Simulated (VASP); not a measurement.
# BeB15P16 (a cell with a defect) in VASP: relaxation of the atoms with PBE

Aim: the relaxation of the atoms of BeB15P16 (a cell with a defect) with PBE.

Program: VASP 6.6.1. These are calculated values, not measurements. Logs are shortened: lines on timing, memory, paths and dates and some standing lists are left out, and cuts for length are marked.

**1. The cell of the first run**

The cell holds a defect, 32 atoms: a = 7.878 Å, b = 7.878 Å, c = 7.878 Å, α = 109.47°, β = 109.47°, γ = 109.47°.

**2. Relaxation of the atoms, PBE, collinear spin**

The input, INCAR:

```
SYSTEM = BeB15P16
PREC = Accurate
ENCUT = 520
EDIFF = 1E-7
ISMEAR = 0
SIGMA = 0.01
LREAL = Auto
LASPH = .True.
NELM = 150
ALGO = Normal
ISIF = 2
LWAVE = .False.
LCHARG = .False.
ISPIN = 2
MAGMOM = 0.2 0 0 0 0 0 0 0 0 0 0 0 0 0 0 0 0.2 0 0 0.2 0 0.2 0 0 0 0 0 0 0.2 0 0 0
LORBIT = 11
GGA = PE
IBRION = 2
NSW = 65
EDIFFG = -0.025
KPAR = 2
```

The input, KPOINTS:

```
Automatic mesh
0
Gamma
  2 2 2
  0.5 0.5 0.5
```

The input, POSCAR:

```
BeB15P16
1.0
   -4.5481927936      4.5481927936     -4.5481927936
    4.5481927936     -4.5481927936     -4.5481927936
   -4.5481927936     -4.5481927936      4.5481927936
Be B P
1 15 16
Direct
    0.0000000000      0.2500000000      0.7500000000
    0.7500000000      0.2500000000      1.0000000000
    0.5000000000      0.2500000000      0.2500000000
    0.2500000000      0.0000000000      0.7500000000
    0.2500000000      0.2500000000      0.5000000000
    1.0000000000      1.0000000000      1.0000000000
    0.7500000000      0.0000000000      0.2500000000
    0.5000000000      0.7500000000      0.7500000000
    0.5000000000      0.0000000000      0.5000000000
    0.2500000000      0.7500000000      1.0000000000
    0.0000000000      0.7500000000      0.2500000000
    0.7500000000      0.5000000000      0.7500000000
    0.7500000000      0.7500000000      0.5000000000
    0.5000000000      0.5000000000      1.0000000000
    0.2500000000      0.5000000000      0.2500000000
    0.0000000000      0.5000000000      0.5000000000
    0.0000000000      0.5000000000      0.7500000000
    0.7500000000      0.5000000000      0.0000000000
    0.5000000000      0.5000000000      0.2500000000
    0.2500000000      0.2500000000      0.7500000000
    0.2500000000      0.5000000000      0.5000000000
    0.0000000000      0.2500000000      0.0000000000
    0.7500000000      0.2500000000      0.2500000000
    0.5000000000      0.0000000000      0.7500000000
    0.5000000000      0.2500000000      0.5000000000
    0.2500000000      0.0000000000      0.0000000000
    0.0000000000      0.0000000000      0.2500000000
    0.7500000000      0.7500000000      0.7500000000
    0.7500000000      0.0000000000      0.5000000000
    0.5000000000      0.7500000000      0.0000000000
    0.2500000000      0.7500000000      0.2500000000
    0.0000000000      0.7500000000      0.5000000000
```

Potentials or basis: VASP PAW PBE potentials, release 64 (Be, B, P).

Started as:

```bash
$ cat potpaw_PBE.64/Be/POTCAR potpaw_PBE.64/B/POTCAR potpaw_PBE.64/P/POTCAR > POTCAR
$ mpirun -np 4 vasp_std > vasp.out
```

OUTCAR:

```text
SYSTEM = BeB15P16
   PREC = Accurate
   ENCUT = 520
   EDIFF = 1E-7
   ISMEAR = 0
   LREAL = Auto
   LASPH = .True.
   NELM = 150
   ISIF = 2
   ISPIN = 2
   LORBIT = 11
   GGA = PE
   IBRION = 2
   NSW = 65
   EDIFFG = -0.025

 ion  position               nearest neighbor table
   1  0.000  0.250  0.750-  17 1.97  20 1.97  22 1.97  29 1.97
   2  0.750  0.250  0.000-  18 1.97  22 1.97  23 1.97  24 1.97
   3  0.500  0.250  0.250-  19 1.97  23 1.97  25 1.97  26 1.97
   4  0.250  0.000  0.750-  20 1.97  24 1.97  26 1.97  32 1.97
   5  0.250  0.250  0.500-  20 1.97  21 1.97  25 1.97  27 1.97
   6  0.000  0.000  0.000-  22 1.97  26 1.97  27 1.97  28 1.97
[... 24 lines left out ...]
  31  0.250  0.750  0.250-   9 1.97  10 1.97  11 1.97  15 1.97
  32  0.000  0.750  0.500-   4 1.97  11 1.97  13 1.97  16 1.97

  LATTYP: Found a body centered cubic cell.
 ALAT       =     9.0963855872

  Lattice vectors:

 A1 = (  -4.5481927936,   4.5481927936,  -4.5481927936)
 A2 = (   4.5481927936,  -4.5481927936,  -4.5481927936)
 A3 = (  -4.5481927936,  -4.5481927936,   4.5481927936)

Analysis of symmetry for initial positions (statically):
=====================================================================
 Subroutine PRICEL returns:
 Original cell was already a primitive cell.

 Routine SETGRP: Setting up the symmetry group for a
 body centered cubic supercell.

 Subroutine GETGRP returns: Found 24 space group operations
 (whereof  2 operations were pure point group operations)
 out of a pool of 48 trial point group operations.

The static configuration has the point symmetry C_1h.
 The point group associated with its full space group is T_d .

Analysis of symmetry for dynamics (positions and initial velocities):
=====================================================================
 Subroutine PRICEL returns:
 Original cell was already a primitive cell.

 Routine SETGRP: Setting up the symmetry group for a
 body centered cubic supercell.

 Subroutine GETGRP returns: Found 24 space group operations
 (whereof  2 operations were pure point group operations)
 out of a pool of 48 trial point group operations.

The dynamic configuration has the point symmetry C_1h.
 The point group associated with its full space group is T_d .

Analysis of structural, dynamic, and magnetic symmetry:
=====================================================================
 Subroutine PRICEL returns:
 Original cell was already a primitive cell.

 Routine SETGRP: Setting up the symmetry group for a
 body centered cubic supercell.

 Subroutine GETGRP returns: Found 24 space group operations
 (whereof  2 operations were pure point group operations)
 out of a pool of 48 trial point group operations.

The overall configuration has the point symmetry C_1h.
 The point group associated with its full space group is T_d .

 Subroutine INISYM returns: Found 24 space group operations
 (whereof  2 operations are pure point group operations),
 and found     1 'primitive' translations

----------------------------------------------------------------------------------------

                                     Primitive cell

  volume of cell :     376.3367

  direct lattice vectors                    reciprocal lattice vectors
    -4.548192794  4.548192794 -4.548192794    -0.109933774  0.000000000 -0.109933774
     4.548192794 -4.548192794 -4.548192794     0.000000000 -0.109933774 -0.109933774
    -4.548192794 -4.548192794  4.548192794    -0.109933774 -0.109933774  0.000000000

  length of vectors
     7.877701001  7.877701001  7.877701001     0.155469835  0.155469835  0.155469835

  position of ions in fractional coordinates (direct lattice)
     0.000000000  0.250000000  0.750000000
     0.750000000  0.250000000  0.000000000
     0.500000000  0.250000000  0.250000000
     0.250000000  0.000000000  0.750000000
     0.250000000  0.250000000  0.500000000
     0.000000000  0.000000000  0.000000000
[... 24 lines left out ...]
     0.250000000  0.750000000  0.250000000
     0.000000000  0.750000000  0.500000000

  ion indices of the primitive-cell ions
   primitive index   ion index
                 1           1
                 2           2
                 3           3
[... 65 lines left out ...]
   ions per type =               1  15  16
   NGX,Y,Z   is equivalent  to a cutoff of  12.66, 12.66, 12.66 a.u.
   NGXF,Y,Z  is equivalent  to a cutoff of  25.32, 25.32, 25.32 a.u.
 SYSTEM =  BeB15P16
   PREC   = accura    normal or accurate (medium, high low for compatibility)
   ISTART =      0    job   : 0-new  1-cont  2-samecut
   ICHARG =      2    charge: 1-file 2-atom 10-const
   ISPIN  =      2    spin polarized calculation?
   LNONCOLLINEAR =      F non collinear calculations
   LSORBIT =      F    spin-orbit coupling
   LASPH  =      T    aspherical Exc in radial PAW
   ENCUT  =  520.0 eV  38.22 Ry    6.18 a.u.  14.65 14.65 14.65*2*pi/ulx,y,z
   NELM   =    150;   NELMIN=  2; NELMDL= -5     # of ELM steps
   EDIFF  = 0.1E-06   stopping-criterion for ELM
   LREAL  =      T    real-space projection
   EDIFFG = -.3E-01   stopping-criterion for IOM
   NSW    =     65    number of steps for IOM
   IBRION =      2    ionic relax: 0-MD 1-quasi-New 2-CG
   NFREE  =      1    steps in history (QN), initial steepest desc. (CG)
   ISIF   =      2    stress and relaxation
   ISYM   =      2    0-nonsym 1-usesym 2-fastsym
   POTIM  = 0.5000    time-step for ionic-motion
   TEBEG  =    0.0;   TEEND  =   0.0 temperature during run
   PSTRESS=    0.0 pullay stress
   NELECT =     127.0000    total number of electrons
   NUPDOWN=      -1.0000    fix difference up-down
   EMIN   =  10.00;   EMAX   =-10.00  energy-range for DOS
   EFERMI =   0.00;   METHOD = LEGACY
   ISMEAR =     0;   SIGMA  =   0.01  broadening in eV -4-tet -1-fermi 0-gaus
   EFERMI_NEDOS =   21; number of points for ismear=-14 and -15
   IALGO  =     38    algorithm
   IMIX   =      4    mixing-type and parameters
     AMIX     =   0.40;   BMIX     =  1.00
     AMIX_MAG =   1.60;   BMIX_MAG =  1.00
  volume/ion in A,a.u.               =      11.76        79.36
  Fermi-wavevector in a.u.,A,eV,Ry     =   1.139770  2.153853 17.674996  1.299076
  Thomas-Fermi vector in A             =   2.276473
   LORBIT       =     11    0 simple, 1 ext, 2 COOP (PROOUT), +10 PAW based schemes
   GGA     = PE    functional components
   LHFCALC =     F    Hartree Fock is set to
   AEXX    =    0.0000 exact exchange contribution
   IVDW    =     0    specifies the selected vdW correction
   LEPSILON=     F    determine dielectric tensor
   LRPA    =     F    only Hartree local field effects (RPA)
 conjugate gradient relaxation of ions
 spin polarized calculation
 Gauss-broadening in eV      SIGMA  =   0.01
  energy-cutoff  :      520.00
  volume of cell :      376.34
 maximum number of plane-waves:     10168
 NGX is ok and might be reduce to    60
   NGX = 29   NGY = 29   NGZ = 29

--------------------------------------- Ionic step        1  -------------------------------------------

 number of electron     127.0000012 magnetization       0.4999998

 Free energy of the ion-electron system (eV)
  ---------------------------------------------------
  ext. energy  EPLUGINS =         0.00000000
  ---------------------------------------------------
  free energy    TOTEN  =      -201.81215556 eV

  energy without entropy =     -201.81022728  energy(sigma->0) =     -201.81119142

------------------------ aborting loop because EDIFF is reached ----------------------------------------

  FORCE on cell =-STRESS in cart. coord.  units (eV):
  Direction    XX          YY          ZZ          XY          YZ          ZX
  --------------------------------------------------------------------------------------
  -------------------------------------------------------------------------------------
  Total        5.3706293      5.3706293      5.3706293     -0.0000000     -0.0000000     -0.0000000
  in kB       22.8643665     22.8643665     22.8643665     -0.0000000     -0.0000000     -0.0000000
  external PRESSURE =      22.8643665 kB  Pullay stress =       0.0000000 kB
[... 383 lines left out ...]
--------------------------------------- Ionic step        7  -------------------------------------------

 number of electron     127.0000006 magnetization       0.5000000

 Free energy of the ion-electron system (eV)
  ---------------------------------------------------
  ext. energy  EPLUGINS =         0.00000000
  ---------------------------------------------------
  free energy    TOTEN  =      -202.14084664 eV

  energy without entropy =     -202.13891836  energy(sigma->0) =     -202.13988250

 E-fermi :   6.6913     XC(G=0): -10.8620

 val. band max:        6.6882537551   @ k =   0.2500   0.2500   0.2500
 cond. band min:       6.7438738479   @ k =   0.2500   0.2500   0.2500
 fundamental gap:      0.0556200928
 Fermi energy:         6.6912994181

 spin component 1

 k-point     1 :       0.2500    0.2500    0.2500
  band No.  band energies     occupation
      1      -7.0399      1.00000
      2      -7.0399      1.00000
      3      -7.0399      1.00000
      4      -6.6690      1.00000
      5      -4.4632      1.00000
      6      -4.4632      1.00000
[... 145 lines left out ...]
     74      10.8996      0.00000
     75      10.8996      0.00000
 Fermi energy:         6.6912994181

 spin component 2

 k-point     1 :       0.2500    0.2500    0.2500
  band No.  band energies     occupation
      1      -7.0250      1.00000
      2      -7.0250      1.00000
      3      -7.0250      1.00000
      4      -6.6460      1.00000
      5      -4.4494      1.00000
      6      -4.4494      1.00000
[... 145 lines left out ...]
     74      10.9153      0.00000
     75      10.9153      0.00000
 [bands above 75 left out]

------------------------ aborting loop because EDIFF is reached ----------------------------------------

  FORCE on cell =-STRESS in cart. coord.  units (eV):
  Direction    XX          YY          ZZ          XY          YZ          ZX
  --------------------------------------------------------------------------------------
  -------------------------------------------------------------------------------------
  Total        5.5964125      5.5964125      5.5964125      0.0000000      0.0000000      0.0000000
  in kB       23.8255924     23.8255924     23.8255924      0.0000000      0.0000000      0.0000000
  external PRESSURE =      23.8255924 kB  Pullay stress =       0.0000000 kB
[... 47 lines left out ...]
  FREE ENERGIE OF THE ION-ELECTRON SYSTEM (eV)
  ---------------------------------------------------
  free  energy   TOTEN  =      -202.1408466378 eV

  energy  without entropy=     -202.1389183588  energy(sigma->0) =     -202.13988250

 reached required accuracy - stopping structural energy minimisation

 total charge

# of ion       s       p       d       tot
------------------------------------------
    1        0.471   0.865   0.000   1.337
    2        0.669   1.265   0.000   1.935
    3        0.672   1.286   0.000   1.957
    4        0.669   1.265   0.000   1.935
    5        0.669   1.265   0.000   1.935
    6        0.669   1.265   0.000   1.935
[... 24 lines left out ...]
   31        0.994   1.572   0.000   2.566
   32        0.994   1.572   0.000   2.566
--------------------------------------------------
tot         26.460  45.127   0.000  71.587

 magnetization (x)

# of ion       s       p       d       tot
------------------------------------------
    1        0.002   0.039   0.000   0.041
    2        0.000   0.007   0.000   0.008
    3        0.000   0.006   0.000   0.006
    4        0.000   0.007   0.000   0.008
    5        0.000   0.007   0.000   0.008
    6        0.000   0.007   0.000   0.008
[... 24 lines left out ...]
   31        0.000   0.006   0.000   0.006
   32        0.000   0.006   0.000   0.006
--------------------------------------------------
tot          0.009   0.317   0.000   0.326
```

Wall time 3.2 min (4 MPI ranks of Intel Xeon 6975P-C (Granite Rapids), shared host); peak memory 0.45 GiB.

Results:

```yaml
Free_energy: -202.1408 eV
Energy_gained_by_relaxing: 10.3 meV/atom
Ionic_steps: 7
Pressure_after_relaxing: 2.4 GPa
Largest_force_after_relaxing: 0.025 eV/Å
Net_moment: 0.50 μB per cell
Site_moments: Be +0.04; B +0.01; P +0.03, +0.01 (each value once) μB
Valence_electrons_inside_the_program's_atomic_spheres: Be 1.34; B 1.94, 1.96 (each value once); P 2.59, 2.57 (each value once)
```

Forces on the atoms (eV/Å):
```
Be   0.000  0.000  0.000
B   -0.023  0.007 -0.007
B    0.000  0.000  0.000
B    0.007 -0.007 -0.023
B   -0.023 -0.007  0.007
B    0.007 -0.023 -0.007
B   -0.007 -0.007  0.023
B    0.000  0.000  0.000
B   -0.007  0.023 -0.007
B    0.023  0.007  0.007
B    0.000  0.000  0.000
B   -0.007  0.007 -0.023
B    0.023 -0.007 -0.007
B    0.007  0.023  0.007
B    0.007  0.007  0.023
B   -0.007 -0.023  0.007
P    0.001 -0.001 -0.001
P   -0.010 -0.001 -0.010
P   -0.001  0.010  0.010
P   -0.001  0.001 -0.001
P   -0.010 -0.010 -0.001
P   -0.001 -0.001  0.001
P    0.001 -0.010  0.010
P   -0.010  0.010  0.001
P    0.001  0.010 -0.010
P   -0.001 -0.010 -0.010
P   -0.010  0.001  0.010
P    0.010 -0.010  0.001
P    0.001  0.001  0.001
P    0.010  0.010 -0.001
P    0.010 -0.001  0.010
P    0.010  0.001 -0.010
```

The path:
```csv
step,energy change (eV),largest force (eV/Å),pressure (GPa)
1,0.0000,1.6702,2.29
2,-0.2859,0.2844,2.37
3,-0.2872,0.2973,2.39
4,-0.3265,0.0598,2.38
5,-0.3274,0.0653,2.38
6,-0.3287,0.0270,2.38
7,-0.3287,0.0249,2.38
```

Final structure:
```
Be B P
1.0
    -4.54819    4.54819   -4.54819
     4.54819   -4.54819   -4.54819
    -4.54819   -4.54819    4.54819
Be B P
1 15 16
Direct
  0.00000 0.25000 0.75000
  0.74832 0.25000 0.00208
  0.50000 0.25000 0.25000
  0.25208 0.99832 0.75000
  0.25208 0.25000 0.49832
  0.00000 0.99832 0.00208
  0.74792 0.99792 0.24624
  0.50000 0.75000 0.75000
  0.49624 0.99792 0.49792
  0.25168 0.75376 0.00168
  0.00000 0.75000 0.25000
  0.74832 0.50208 0.75000
  0.74792 0.74624 0.49792
  0.50376 0.50168 0.00168
  0.25168 0.50168 0.25376
  0.00000 0.50208 0.49832
  0.00000 0.51200 0.75000
  0.75226 0.50115 0.00115
  0.49889 0.49774 0.24889
  0.26200 0.25000 0.75000
  0.25115 0.50115 0.50226
  0.00000 0.25000 0.01200
  0.74885 0.25000 0.25111
  0.50111 0.99885 0.75000
  0.50111 0.25000 0.49885
  0.25115 0.00226 0.00115
  0.00000 0.99885 0.25111
  0.74885 0.75111 0.75000
  0.73800 0.98800 0.48800
  0.49889 0.74889 0.99774
  0.24774 0.74889 0.24889
  0.00000 0.75111 0.49885
```

Levels at points of the mesh, in eV from the Fermi level:
Spin up:
```csv
k point,band 60,band 61,band 62,band 63,band 64,band 65,band 66,band 67,band 68,band 69
"(0.25, 0.25, 0.25)",-0.54,-0.54,0.00,0.00,0.00,3.10,3.10,3.10,3.12,3.12
```
Spin down:
```csv
k point,band 58,band 59,band 60,band 61,band 62,band 63,band 64,band 65,band 66,band 67
"(0.25, 0.25, 0.25)",-0.55,-0.52,-0.52,-0.52,0.05,0.05,0.05,3.11,3.11,3.11
```

Caveat: the k points lie up to 0.49 Å⁻¹ apart.
